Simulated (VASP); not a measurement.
# SmCu (Pm-3m) in VASP: reference runs

How does SmCu come out in PBE? The cell is run as given.

Everything below comes from runs of VASP 6.6.1. Logs are shortened: lines on timing, memory, paths and dates and some standing lists are left out, and cuts for length are marked.

## 1. Starting point

The structure is cubic, space group Pm-3m (No. 221). Conventional cell: a = 3.522 Å, b = 3.522 Å, c = 3.522 Å, α = 90.00°, β = 90.00°, γ = 90.00°. Sm (site symmetry m-3m) is surrounded by 8 Cu at 3.05 Å. Cu (site symmetry m-3m) has 8 Sm at 3.05 Å as nearest neighbours.

The cell comes from a database or a generator and needn't be the stable form of this composition.

## 2. Single point, PBE, collinear spin, ferromagnetic start

Input file INCAR:

```
SYSTEM = SmCu
ALGO = Normal ; EDIFF = 1E-7
ENCUT = 520 ; GGA = PE
ISIF = 2 ; ISMEAR = -1
ISPIN = 2 ; LASPH = .True.
LCHARG = .False. ; LMAXMIX = 6
LORBIT = 11 ; LREAL = .False.
LWAVE = .False. ; MAGMOM = 5 0.6
NBANDS = 24 ; NELM = 120
PREC = Accurate ; SIGMA = 0.05
```

Input file KPOINTS:

```
k-points
0
Gamma
  8 8 8
  0 0 0
```

Input file POSCAR:

```
SmCu
1.0
    3.5215754400      0.0000000000      0.0000000000
    0.0000000000      3.5215754400      0.0000000000
    0.0000000000      0.0000000000      3.5215754400
Sm Cu
1 1
Direct
    0.5000000000      0.5000000000      0.5000000000
    0.0000000000      0.0000000000      0.0000000000
```

Potentials or basis: VASP PAW PBE potentials, release 64 (Sm, Cu).

Run with:

```console
cat potpaw_PBE.64/Sm/POTCAR potpaw_PBE.64/Cu/POTCAR > POTCAR
mpirun -np 1 vasp_std > vasp.out
```

OUTCAR:

```text
SYSTEM = SmCu
   EDIFF = 1E-7
   ENCUT = 520
   GGA = PE
   ISIF = 2
   ISMEAR = -1
   ISPIN = 2
   LASPH = .True.
   LORBIT = 11
   LREAL = .False.
   NELM = 120
   PREC = Accurate

 ion  position               nearest neighbor table
   1  0.500  0.500  0.500-   2 3.05   2 3.05   2 3.05   2 3.05   2 3.05   2 3.05   2 3.05   2 3.05

   2  0.000  0.000  0.000-   1 3.05   1 3.05   1 3.05   1 3.05   1 3.05   1 3.05   1 3.05   1 3.05

  LATTYP: Found a simple cubic cell.
 ALAT       =     3.5215754400

  Lattice vectors:

 A1 = (   3.5215754400,   0.0000000000,   0.0000000000)
 A2 = (   0.0000000000,   3.5215754400,   0.0000000000)
 A3 = (   0.0000000000,   0.0000000000,   3.5215754400)

Analysis of symmetry for initial positions (statically):
=====================================================================
 Subroutine PRICEL returns:
 Original cell was already a primitive cell.

 Routine SETGRP: Setting up the symmetry group for a
 simple cubic supercell.

 Subroutine GETGRP returns: Found 48 space group operations
 (whereof 48 operations were pure point group operations)
 out of a pool of 48 trial point group operations.

The static configuration has the point symmetry O_h .

Analysis of symmetry for dynamics (positions and initial velocities):
=====================================================================
 Subroutine PRICEL returns:
 Original cell was already a primitive cell.

 Routine SETGRP: Setting up the symmetry group for a
 simple cubic supercell.

 Subroutine GETGRP returns: Found 48 space group operations
 (whereof 48 operations were pure point group operations)
 out of a pool of 48 trial point group operations.

The dynamic configuration has the point symmetry O_h .

Analysis of structural, dynamic, and magnetic symmetry:
=====================================================================
 Subroutine PRICEL returns:
 Original cell was already a primitive cell.

 Routine SETGRP: Setting up the symmetry group for a
 simple cubic supercell.

 Subroutine GETGRP returns: Found 48 space group operations
 (whereof 48 operations were pure point group operations)
 out of a pool of 48 trial point group operations.

The overall configuration has the point symmetry O_h .

 Subroutine INISYM returns: Found 48 space group operations
 (whereof 48 operations are pure point group operations),
 and found     1 'primitive' translations

----------------------------------------------------------------------------------------

                                     Primitive cell

  volume of cell :      43.6728

  direct lattice vectors                    reciprocal lattice vectors
     3.521575440  0.000000000  0.000000000     0.283963816  0.000000000  0.000000000
     0.000000000  3.521575440  0.000000000     0.000000000  0.283963816  0.000000000
     0.000000000  0.000000000  3.521575440     0.000000000  0.000000000  0.283963816

  length of vectors
     3.521575440  3.521575440  3.521575440     0.283963816  0.283963816  0.283963816

  position of ions in fractional coordinates (direct lattice)
     0.500000000  0.500000000  0.500000000
     0.000000000  0.000000000  0.000000000

  ion indices of the primitive-cell ions
   primitive index   ion index
                 1           1
                 2           2

----------------------------------------------------------------------------------------

 KPOINTS: k-points

Automatic generation of k-mesh.
 Grid dimensions read from file:
 generate k-points for:    8    8    8

 Generating k-lattice:

  Cartesian coordinates                     Fractional coordinates (reciprocal lattice)
     0.035495477  0.000000000  0.000000000     0.125000000  0.000000000  0.000000000
     0.000000000  0.035495477  0.000000000     0.000000000  0.125000000  0.000000000
     0.000000000  0.000000000  0.035495477     0.000000000  0.000000000  0.125000000

  Length of vectors
     0.035495477  0.035495477  0.035495477

  Shift w.r.t. Gamma in fractional coordinates (k-lattice)
     0.000000000  0.000000000  0.000000000

 Subroutine IBZKPT returns following result:
 ===========================================

 Found     35 irreducible k-points:

 Following reciprocal coordinates:
            Coordinates               Weight
  0.000000  0.000000  0.000000      1.000000
  0.125000  0.000000  0.000000      6.000000
  0.250000  0.000000  0.000000      6.000000
  0.375000  0.000000  0.000000      6.000000
  0.500000  0.000000  0.000000      3.000000
  0.125000  0.125000  0.000000     12.000000
[... 16 lines left out ...]
  0.375000  0.375000  0.125000     24.000000
  0.500000  0.375000  0.125000     24.000000
 [... further k-points ...]
   k-points           NKPTS =     35   k-points in BZ     NKDIM =     35   number of bands    NBANDS=     24
   number of dos      NEDOS =    301   number of ions     NIONS =      2
   total plane-waves  NPLWV =  21952
   dimension x,y,z NGX =    28 NGY =   28 NGZ =   28
   dimension x,y,z NGXF=    56 NGYF=   56 NGZF=   56
   ions per type =               1   1
   NGX,Y,Z   is equivalent  to a cutoff of  13.22, 13.22, 13.22 a.u.
   NGXF,Y,Z  is equivalent  to a cutoff of  26.44, 26.44, 26.44 a.u.
 SYSTEM =  SmCu
   PREC   = accura    normal or accurate (medium, high low for compatibility)
   ISTART =      0    job   : 0-new  1-cont  2-samecut
   ICHARG =      2    charge: 1-file 2-atom 10-const
   ISPIN  =      2    spin polarized calculation?
   LNONCOLLINEAR =      F non collinear calculations
   LSORBIT =      F    spin-orbit coupling
   LASPH  =      T    aspherical Exc in radial PAW
   ENCUT  =  520.0 eV  38.22 Ry    6.18 a.u.   6.55  6.55  6.55*2*pi/ulx,y,z
   NELM   =    120;   NELMIN=  2; NELMDL= -5     # of ELM steps
   EDIFF  = 0.1E-06   stopping-criterion for ELM
   LREAL  =      F    real-space projection
   EDIFFG = 0.1E-05   stopping-criterion for IOM
   NSW    =      0    number of steps for IOM
   IBRION =     -1    ionic relax: 0-MD 1-quasi-New 2-CG
   NFREE  =      0    steps in history (QN), initial steepest desc. (CG)
   ISIF   =      2    stress and relaxation
   ISYM   =      2    0-nonsym 1-usesym 2-fastsym
   POTIM  = 0.5000    time-step for ionic-motion
   TEBEG  =    0.0;   TEEND  =   0.0 temperature during run
   PSTRESS=    0.0 pullay stress
   NELECT =      27.0000    total number of electrons
   NUPDOWN=      -1.0000    fix difference up-down
   EMIN   =  10.00;   EMAX   =-10.00  energy-range for DOS
   EFERMI =   0.00;   METHOD = LEGACY
   ISMEAR =    -1;   SIGMA  =   0.05  broadening in eV -4-tet -1-fermi 0-gaus
   EFERMI_NEDOS =   21; number of points for ismear=-14 and -15
   IALGO  =     38    algorithm
   IMIX   =      4    mixing-type and parameters
     AMIX     =   0.40;   BMIX     =  1.00
     AMIX_MAG =   1.60;   BMIX_MAG =  1.00
  volume/ion in A,a.u.               =      21.84       147.36
  Fermi-wavevector in a.u.,A,eV,Ry     =   1.394630  2.635469 26.463245  1.944994
  Thomas-Fermi vector in A             =   2.518161
   LORBIT       =     11    0 simple, 1 ext, 2 COOP (PROOUT), +10 PAW based schemes
   GGA     = PE    functional components
   LHFCALC =     F    Hartree Fock is set to
   AEXX    =    0.0000 exact exchange contribution
   IVDW    =     0    specifies the selected vdW correction
   LEPSILON=     F    determine dielectric tensor
   LRPA    =     F    only Hartree local field effects (RPA)
 spin polarized calculation
  energy-cutoff  :      520.00
  volume of cell :       43.67
 maximum number of plane-waves:      1208
 NGX is ok and might be reduce to    28
   NGX = 13   NGY = 13   NGZ = 13

 number of electron      27.0000006 magnetization       6.0165970

 Free energy of the ion-electron system (eV)
  ---------------------------------------------------
  ext. energy  EPLUGINS =         0.00000000
  ---------------------------------------------------
  free energy    TOTEN  =       -13.31177584 eV

  energy without entropy =      -13.24803980  energy(sigma->0) =      -13.27990782

 E-fermi :   4.4879     XC(G=0): -10.8372

 val. band max:        4.4863514004   @ k =   0.3750   0.2500   0.2500
 cond. band min:       4.4912828731   @ k =   0.3750   0.2500   0.1250
 fundamental gap:      0.0049314727
 Fermi energy:         4.4878761889

 spin component 1

 k-point     1 :       0.0000    0.0000    0.0000
  band No.  band energies     occupation
      1     -35.4645      1.00000
      2     -14.7658      1.00000
      3     -14.7658      1.00000
      4     -14.7658      1.00000
      5      -1.6284      1.00000
      6       0.9387      1.00000
[... 16 lines left out ...]
     23      11.0655      0.00000
     24      11.0655      0.00000
[... 598 lines left out ...]
      2     -15.3833      1.00000
      3     -15.2716      1.00000
      4     -14.7414      1.00000
      5       0.6198      1.00000
      6       1.1767      1.00000
[... 16 lines left out ...]
     23      11.5284      0.00000
     24      11.8358      0.00000

 [... further k-points ...]

 spin component 2

 k-point     1 :       0.0000    0.0000    0.0000
  band No.  band energies     occupation
      1     -32.8941      1.00000
      2     -12.8445      1.00000
      3     -12.8445      1.00000
      4     -12.8445      1.00000
      5      -1.1467      1.00000
      6       1.0847      1.00000
[... 16 lines left out ...]
     23      11.8826      0.00000
     24      11.8826      0.00000
[... 598 lines left out ...]
      2     -13.5565      1.00000
      3     -13.4265      1.00000
      4     -12.8115      1.00000
      5       0.8814      1.00000
      6       1.2839      1.00000
[... 16 lines left out ...]
     23      12.2094      0.00000
     24      13.0513      0.00000

 [... further k-points ...]
[... 5 lines left out ...]
  --------------------------------------------------------------------------------------
  -------------------------------------------------------------------------------------
  Total        0.9214067      0.9214067      0.9214067     -0.0000000     -0.0000000      0.0000000
  in kB       33.8026677     33.8026677     33.8026677     -0.0000000     -0.0000000      0.0000000
  external PRESSURE =      33.8026677 kB  Pullay stress =       0.0000000 kB

 VOLUME and BASIS-vectors are now :
 -----------------------------------------------------------------------------
  energy-cutoff  :      520.00
  volume of cell :       43.67
      direct lattice vectors                 reciprocal lattice vectors
     3.521575440  0.000000000  0.000000000     0.283963816  0.000000000  0.000000000
     0.000000000  3.521575440  0.000000000     0.000000000  0.283963816  0.000000000
     0.000000000  0.000000000  3.521575440     0.000000000  0.000000000  0.283963816

 POSITION                                       TOTAL-FORCE (eV/Angst)
 -----------------------------------------------------------------------------------
      1.76079      1.76079      1.76079         0.000000      0.000000      0.000000
      0.00000      0.00000      0.00000         0.000000      0.000000      0.000000
 -----------------------------------------------------------------------------------
    total drift:                                0.000000      0.000000      0.000000

  FREE ENERGIE OF THE ION-ELECTRON SYSTEM (eV)
  ---------------------------------------------------
  free  energy   TOTEN  =       -13.3117758395 eV

  energy  without entropy=      -13.2480398006  energy(sigma->0) =      -13.27990782

 total charge

# of ion       s       p       d       f       tot
--------------------------------------------------
    1        2.064   5.643   0.460   5.486  13.652
    2        0.566   0.228   9.149   0.000   9.943
--------------------------------------------------
tot          2.630   5.870   9.609   5.486  23.595

 magnetization (x)

# of ion       s       p       d       f       tot
--------------------------------------------------
    1       -0.007  -0.079   0.115   5.450   5.479
    2       -0.015   0.046   0.002   0.000   0.033
--------------------------------------------------
tot         -0.022  -0.033   0.117   5.450   5.512
```

Wall time 3.6 min (1 thread of AMD EPYC 7R13 (Zen 3), shared host); peak memory 0.2 GiB.

What came out:

```yaml
Free_energy: -13.3118 eV
Pressure: 3.4 GPa
Band_gap_on_the_k_mesh: none (metal or under the smearing width)
Net_moment: 6.02 μB per cell
Site_moments: Sm +5.48; Cu +0.03 μB
Valence_electrons_inside_the_program's_atomic_spheres: Sm 13.65; Cu 9.94
```

Caveat: the magnetic or orbital state may not be the lowest; spin-orbit coupling is left out, which moves the levels of the heavy elements; without U or exact exchange the f levels are misplaced, which can shift volumes. The state reached can hang on the start; a lower one may exist.
